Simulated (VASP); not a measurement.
# Zr2BN (R-3m) in VASP: single point with PBEsol

Aim: the single point of Zr2BN with PBEsol.

Program: VASP 6.6.1. These are calculated values, not measurements. Logs are shortened: lines on timing, memory, paths and dates and some standing lists are left out, and cuts for length are marked.

**1. The cell of the first run**

Symmetry: R-3m, No. 166, trigonal system. The conventional cell has a = 3.305 Å, b = 3.305 Å, c = 16.466 Å, α = 90.00°, β = 90.00°, γ = 120.00°. Zr (site symmetry 3m) has 3 N at 2.32 Å and 3 B at 2.38 Å within 3.1 Å. Within 3.1 Å of B (site symmetry -3m) lie 6 Zr at 2.38 Å. N (site symmetry -3m) has 6 Zr at 2.32 Å within 3.1 Å.

**2. Single point, PBEsol**

INCAR

```
SYSTEM = Zr2BN
ALGO     = Normal         ! electronic algorithm
EDIFF    = 1E-6           ! SCF threshold, eV
ENCUT    = 520            ! plane-wave cutoff, eV
GGA      = PS             ! functional
ISIF     = 2              ! what is computed and relaxed
ISMEAR   = 0              ! smearing method
LASPH    = .TRUE.         ! aspherical terms in the spheres
LCHARG   = .TRUE.         ! write CHGCAR
LELF     = .TRUE.         ! ELF
LREAL    = .FALSE.        ! projectors in reciprocal space
LVHAR    = .TRUE.       
LWAVE    = .FALSE.        ! write WAVECAR
NBANDS   = 24             ! bands
NELM     = 100            ! most SCF steps
PREC     = Accurate       ! precision mode
SIGMA    = 0.1            ! smearing width, eV
```

KPOINTS

```
k-points
0
G
  15 15 15
  0 0 0
```

POSCAR

```
Zr2BN
1.0
    1.6523632569      0.9539923712      5.4886191935
   -1.6523632569      0.9539923712      5.4886191935
    0.0000000000     -1.9079847424      5.4886191935
Zr B N
2 1 1
Direct
    0.2531281320      0.2531281320      0.2531281320
    0.7468718680      0.7468718680      0.7468718680
    0.5000000000      0.5000000000      0.5000000000
    0.0000000000      0.0000000000      0.0000000000
```

Potentials or basis: VASP PAW PBE potentials, release 64 (Zr_sv, B, N).

Run with:

```sh
$ cat potpaw_PBE.64/Zr_sv/POTCAR potpaw_PBE.64/B/POTCAR potpaw_PBE.64/N/POTCAR > POTCAR
$ mpirun -np 1 vasp_std > vasp.out
```

OUTCAR:

```text
SYSTEM = Zr2BN
   EDIFF = 1E-6
   ENCUT = 520
   GGA = PS
   ISIF = 2
   ISMEAR = 0
   LASPH = .TRUE.
   LREAL = .FALSE.
   NELM = 100
   PREC = Accurate

 ion  position               nearest neighbor table
   1  0.253  0.253  0.253-   4 2.32   4 2.32   4 2.32   3 2.38   3 2.38   3 2.38   2 3.26   2 3.26
                             2 3.26   2 3.43   2 3.43   2 3.43
   2  0.747  0.747  0.747-   4 2.32   4 2.32   4 2.32   3 2.38   3 2.38   3 2.38   1 3.26   1 3.26
                             1 3.26   1 3.43   1 3.43   1 3.43
   3  0.500  0.500  0.500-   1 2.38   1 2.38   2 2.38   2 2.38   1 2.38   2 2.38
   4  0.000  0.000  0.000-   2 2.32   2 2.32   1 2.32   1 2.32   2 2.32   1 2.32

  LATTYP: Found a trigonal (rhomboedric) cell.
 ALAT       =     5.8107956795
 COS(alpha) =     0.8382777243

  Lattice vectors:

 A1 = (   1.6523632569,   0.9539923712,   5.4886191935)
 A2 = (  -1.6523632569,   0.9539923712,   5.4886191935)
 A3 = (   0.0000000000,  -1.9079847424,   5.4886191935)

Analysis of symmetry for initial positions (statically):
=====================================================================
 Subroutine PRICEL returns:
 Original cell was already a primitive cell.

 Routine SETGRP: Setting up the symmetry group for a
 trigonal (rhombohedral) supercell.

 Subroutine GETGRP returns: Found 12 space group operations
 (whereof 12 operations were pure point group operations)
 out of a pool of 12 trial point group operations.

The static configuration has the point symmetry D_3d.

Analysis of symmetry for dynamics (positions and initial velocities):
=====================================================================
 Subroutine PRICEL returns:
 Original cell was already a primitive cell.

 Routine SETGRP: Setting up the symmetry group for a
 trigonal (rhombohedral) supercell.

 Subroutine GETGRP returns: Found 12 space group operations
 (whereof 12 operations were pure point group operations)
 out of a pool of 12 trial point group operations.

The dynamic configuration has the point symmetry D_3d.

 Subroutine INISYM returns: Found 12 space group operations
 (whereof 12 operations are pure point group operations),
 and found     1 'primitive' translations

----------------------------------------------------------------------------------------

                                     Primitive cell

  volume of cell :      51.9116

  direct lattice vectors                    reciprocal lattice vectors
     1.652363257  0.953992371  5.488619193     0.302596900  0.174704402  0.060731729
    -1.652363257  0.953992371  5.488619193    -0.302596900  0.174704402  0.060731729
     0.000000000 -1.907984742  5.488619193     0.000000000 -0.349408804  0.060731729

  length of vectors
     5.810795679  5.810795679  5.810795679     0.354647508  0.354647508  0.354647508

  position of ions in fractional coordinates (direct lattice)
     0.253128132  0.253128132  0.253128132
     0.746871868  0.746871868  0.746871868
     0.500000000  0.500000000  0.500000000
     0.000000000  0.000000000  0.000000000

  ion indices of the primitive-cell ions
   primitive index   ion index
                 1           1
                 2           2
                 3           3
                 4           4

----------------------------------------------------------------------------------------

 KPOINTS: k-points

Automatic generation of k-mesh.
 Grid dimensions read from file:
 generate k-points for:   15   15   15

 Generating k-lattice:

  Cartesian coordinates                     Fractional coordinates (reciprocal lattice)
     0.020173127  0.011646960  0.004048782     0.066666667 -0.000000000  0.000000000
    -0.020173127  0.011646960  0.004048782    -0.000000000  0.066666667  0.000000000
     0.000000000 -0.023293920  0.004048782     0.000000000  0.000000000  0.066666667

  Length of vectors
     0.023643167  0.023643167  0.023643167

  Shift w.r.t. Gamma in fractional coordinates (k-lattice)
     0.000000000  0.000000000  0.000000000

 Subroutine IBZKPT returns following result:
 ===========================================

 Found    344 irreducible k-points:

 Following reciprocal coordinates:
            Coordinates               Weight
  0.000000  0.000000  0.000000      1.000000
  0.066667  0.000000  0.000000      6.000000
  0.133333  0.000000 -0.000000      6.000000
  0.200000 -0.000000 -0.000000      6.000000
  0.266667  0.000000 -0.000000      6.000000
  0.333333  0.000000  0.000000      6.000000
[... 16 lines left out ...]
  0.133333  0.133333 -0.000000      6.000000
  0.200000  0.133333 -0.000000     12.000000
 [... further k-points ...]
   k-points           NKPTS =    344   k-points in BZ     NKDIM =    344   number of bands    NBANDS=     24
   number of dos      NEDOS =    301   number of ions     NIONS =      4
   total plane-waves  NPLWV = 110592
   dimension x,y,z NGX =    48 NGY =   48 NGZ =   48
   dimension x,y,z NGXF=    96 NGYF=   96 NGZF=   96
   ions per type =               2   1   1
   NGX,Y,Z   is equivalent  to a cutoff of  13.73, 13.73, 13.73 a.u.
   NGXF,Y,Z  is equivalent  to a cutoff of  27.47, 27.47, 27.47 a.u.
 SYSTEM =  Zr2BN
   PREC   = accura    normal or accurate (medium, high low for compatibility)
   ISTART =      0    job   : 0-new  1-cont  2-samecut
   ICHARG =      2    charge: 1-file 2-atom 10-const
   ISPIN  =      1    spin polarized calculation?
   LNONCOLLINEAR =      F non collinear calculations
   LSORBIT =      F    spin-orbit coupling
   LASPH  =      T    aspherical Exc in radial PAW
   ENCUT  =  520.0 eV  38.22 Ry    6.18 a.u.  10.80 10.80 10.80*2*pi/ulx,y,z
   NELM   =    100;   NELMIN=  2; NELMDL= -5     # of ELM steps
   EDIFF  = 0.1E-05   stopping-criterion for ELM
   LREAL  =      F    real-space projection
   EDIFFG = 0.1E-04   stopping-criterion for IOM
   NSW    =      0    number of steps for IOM
   IBRION =     -1    ionic relax: 0-MD 1-quasi-New 2-CG
   NFREE  =      0    steps in history (QN), initial steepest desc. (CG)
   ISIF   =      2    stress and relaxation
   ISYM   =      2    0-nonsym 1-usesym 2-fastsym
   POTIM  = 0.5000    time-step for ionic-motion
   TEBEG  =    0.0;   TEEND  =   0.0 temperature during run
   PSTRESS=    0.0 pullay stress
   NELECT =      32.0000    total number of electrons
   NUPDOWN=      -1.0000    fix difference up-down
   EMIN   =  10.00;   EMAX   =-10.00  energy-range for DOS
   EFERMI =   0.00;   METHOD = LEGACY
   ISMEAR =     0;   SIGMA  =   0.10  broadening in eV -4-tet -1-fermi 0-gaus
   EFERMI_NEDOS =   21; number of points for ismear=-14 and -15
   IALGO  =     38    algorithm
   IMIX   =      4    mixing-type and parameters
     AMIX     =   0.40;   BMIX     =  1.00
     AMIX_MAG =   1.60;   BMIX_MAG =  1.00
  volume/ion in A,a.u.               =      12.98        87.58
  Fermi-wavevector in a.u.,A,eV,Ry     =   1.393274  2.632906 26.411802  1.941213
  Thomas-Fermi vector in A             =   2.516936
   LORBIT       =      0    0 simple, 1 ext, 2 COOP (PROOUT), +10 PAW based schemes
   GGA     = PS    functional components
   LHFCALC =     F    Hartree Fock is set to
   AEXX    =    0.0000 exact exchange contribution
   IVDW    =     0    specifies the selected vdW correction
   LEPSILON=     F    determine dielectric tensor
   LRPA    =     F    only Hartree local field effects (RPA)
 non-spin polarized calculation
 Gauss-broadening in eV      SIGMA  =   0.10
  energy-cutoff  :      520.00
  volume of cell :       51.91
 maximum number of plane-waves:      1417
 NGX is ok and might be reduce to    48
   NGX = 21   NGY = 21   NGZ = 21

 number of electron      32.0000000 magnetization

 Free energy of the ion-electron system (eV)
  ---------------------------------------------------
  ext. energy  EPLUGINS =         0.00000000
  ---------------------------------------------------
  free energy    TOTEN  =       -38.77299976 eV

  energy without entropy =      -38.76960098  energy(sigma->0) =      -38.77130037

 E-fermi :   9.7753     XC(G=0): -12.2331

 val. band max:        9.7711954360   @ k =   0.1333   0.1333   0.0667
 cond. band min:       9.7858388070   @ k =   0.4667   0.2667   0.2667
 fundamental gap:      0.0146433710
 Fermi energy:         9.7753402492

 k-point     1 :       0.0000    0.0000    0.0000
  band No.  band energies     occupation
      1     -38.5565      2.00000
      2     -38.4535      2.00000
      3     -17.2104      2.00000
      4     -16.3646      2.00000
      5     -16.3646      2.00000
      6     -16.3248      2.00000
[... 16 lines left out ...]
     23      13.9374      0.00000
     24      14.3073      0.00000

 k-point     2 :       0.0667    0.0000    0.0000
  band No.  band energies     occupation
      1     -38.5523      2.00000
      2     -38.4515      2.00000
      3     -17.1956      2.00000
      4     -16.3957      2.00000
      5     -16.3711      2.00000
      6     -16.3273      2.00000
[... 16 lines left out ...]
     23      13.8777      0.00000
     24      14.6897      0.00000

 k-point     3 :       0.1333    0.0000   -0.0000
  band No.  band energies     occupation
      1     -38.5401      2.00000
      2     -38.4458      2.00000
      3     -17.1530      2.00000
      4     -16.4806      2.00000
      5     -16.4132      2.00000
      6     -16.3895      2.00000
[... 16 lines left out ...]
     23      13.7393      0.00000
     24      14.6830      0.00000

 k-point     4 :       0.2000   -0.0000   -0.0000
  band No.  band energies     occupation
      1     -38.5216      2.00000
      2     -38.4379      2.00000
      3     -17.0879      2.00000
      4     -16.6047      2.00000
      5     -16.5418      2.00000
      6     -16.4163      2.00000
[... 16 lines left out ...]
     23      13.8470      0.00000
     24      15.1020      0.00000

 k-point     5 :       0.2667    0.0000   -0.0000
  band No.  band energies     occupation
      1     -38.4993      2.00000
      2     -38.4298      2.00000
      3     -17.0120      2.00000
      4     -16.7437      2.00000
      5     -16.6776      2.00000
      6     -16.4466      2.00000
[... 16 lines left out ...]
     23      14.4305      0.00000
     24      15.5396      0.00000

 k-point     6 :       0.3333    0.0000    0.0000
  band No.  band energies     occupation
      1     -38.4761      2.00000
      2     -38.4237      2.00000
      3     -16.9722      2.00000
      4     -16.8512      2.00000
      5     -16.7783      2.00000
      6     -16.4752      2.00000
[... 16 lines left out ...]
     23      15.0655      0.00000
     24      15.7622      0.00000
[... 379 lines left out ...]
 k-point    21 :      -0.1333    0.0667    0.0000
  band No.  band energies     occupation
      1     -38.5293      2.00000
      2     -38.4401      2.00000
      3     -17.1183      2.00000
      4     -16.5461      2.00000
      5     -16.5022      2.00000
      6     -16.4119      2.00000
[... 16 lines left out ...]
     23      14.1161      0.00000
     24      15.3178      0.00000

 k-point    22 :      -0.0667    0.0667    0.0000
  band No.  band energies     occupation
      1     -38.5444      2.00000
      2     -38.4473      2.00000
      3     -17.1697      2.00000
      4     -16.4481      2.00000
      5     -16.3989      2.00000
      6     -16.3760      2.00000
[... 16 lines left out ...]
     23      13.8274      0.00000
     24      14.9373      0.00000

 k-point    23 :       0.1333    0.1333   -0.0000
  band No.  band energies     occupation
      1     -38.5390      2.00000
      2     -38.4469      2.00000
      3     -17.1453      2.00000
      4     -16.4771      2.00000
      5     -16.4316      2.00000
      6     -16.4015      2.00000
[... 16 lines left out ...]
     23      14.2354      0.00000
     24      14.9794      0.00000

 k-point    24 :       0.2000    0.1333   -0.0000
  band No.  band energies     occupation
      1     -38.5272      2.00000
      2     -38.4423      2.00000
      3     -17.1044      2.00000
      4     -16.5534      2.00000
      5     -16.5112      2.00000
      6     -16.4182      2.00000
[... 16 lines left out ...]
     23      14.2872      0.00000
     24      15.2868      0.00000

 [... further k-points ...]

------------------------ aborting loop because EDIFF is reached ----------------------------------------

  FORCE on cell =-STRESS in cart. coord.  units (eV):
  Direction    XX          YY          ZZ          XY          YZ          ZX
  --------------------------------------------------------------------------------------
  -------------------------------------------------------------------------------------
  Total        0.0961704      0.0961704      0.0956342      0.0000000      0.0000000      0.0000000
  in kB        2.9681593      2.9681593      2.9516116      0.0000000      0.0000000      0.0000000
  external PRESSURE =       2.9626434 kB  Pullay stress =       0.0000000 kB

 VOLUME and BASIS-vectors are now :
 -----------------------------------------------------------------------------
  energy-cutoff  :      520.00
  volume of cell :       51.91
      direct lattice vectors                 reciprocal lattice vectors
     1.652363257  0.953992371  5.488619193     0.302596900  0.174704402  0.060731729
    -1.652363257  0.953992371  5.488619193    -0.302596900  0.174704402  0.060731729
     0.000000000 -1.907984742  5.488619193     0.000000000 -0.349408804  0.060731729

 POSITION                                       TOTAL-FORCE (eV/Angst)
 -----------------------------------------------------------------------------------
      0.00000      0.00000      4.16797        -0.000000     -0.000000     -0.005282
      0.00000      0.00000     12.29789        -0.000000      0.000000      0.005282
      0.00000      0.00000      8.23293         0.000000     -0.000000      0.000000
      0.00000      0.00000      0.00000        -0.000000     -0.000000      0.000000
 -----------------------------------------------------------------------------------
    total drift:                               -0.000000     -0.000000      0.000000

  FREE ENERGIE OF THE ION-ELECTRON SYSTEM (eV)
  ---------------------------------------------------
  free  energy   TOTEN  =       -38.7729997644 eV

  energy  without entropy=      -38.7696009847  energy(sigma->0) =      -38.77130037
```

Run time: 31 min. Hardware: 1 thread of Intel Xeon 8259CL, shared host; peak memory 0.63 GiB.

Results:

```
Free energy            : -38.7730 eV
Pressure               : 0.3 GPa
Largest force          : 0.005 eV/Å
Band gap on the k mesh : zero (band 16 reaches 10.50 eV, above the bottom of band 17 at 9.60 eV)
```

Forces on the atoms (eV/Å):
```
Zr   0.000  0.000 -0.005
Zr   0.000  0.000  0.005
B    0.000  0.000  0.000
N    0.000  0.000  0.000
```

Levels at points of the mesh, in eV from the Fermi level:
| k point | band 14 | band 15 | band 16 | band 17 | band 18 | band 19 |
| --- | --- | --- | --- | --- | --- | --- |
| (0.00, 0.00, 0.00) | 0.18 | 0.55 | 0.72 | 0.72 | 1.10 | 1.10 |

Caveat: the PAW data sets were made with another functional, which shifts forces and pressure a little.
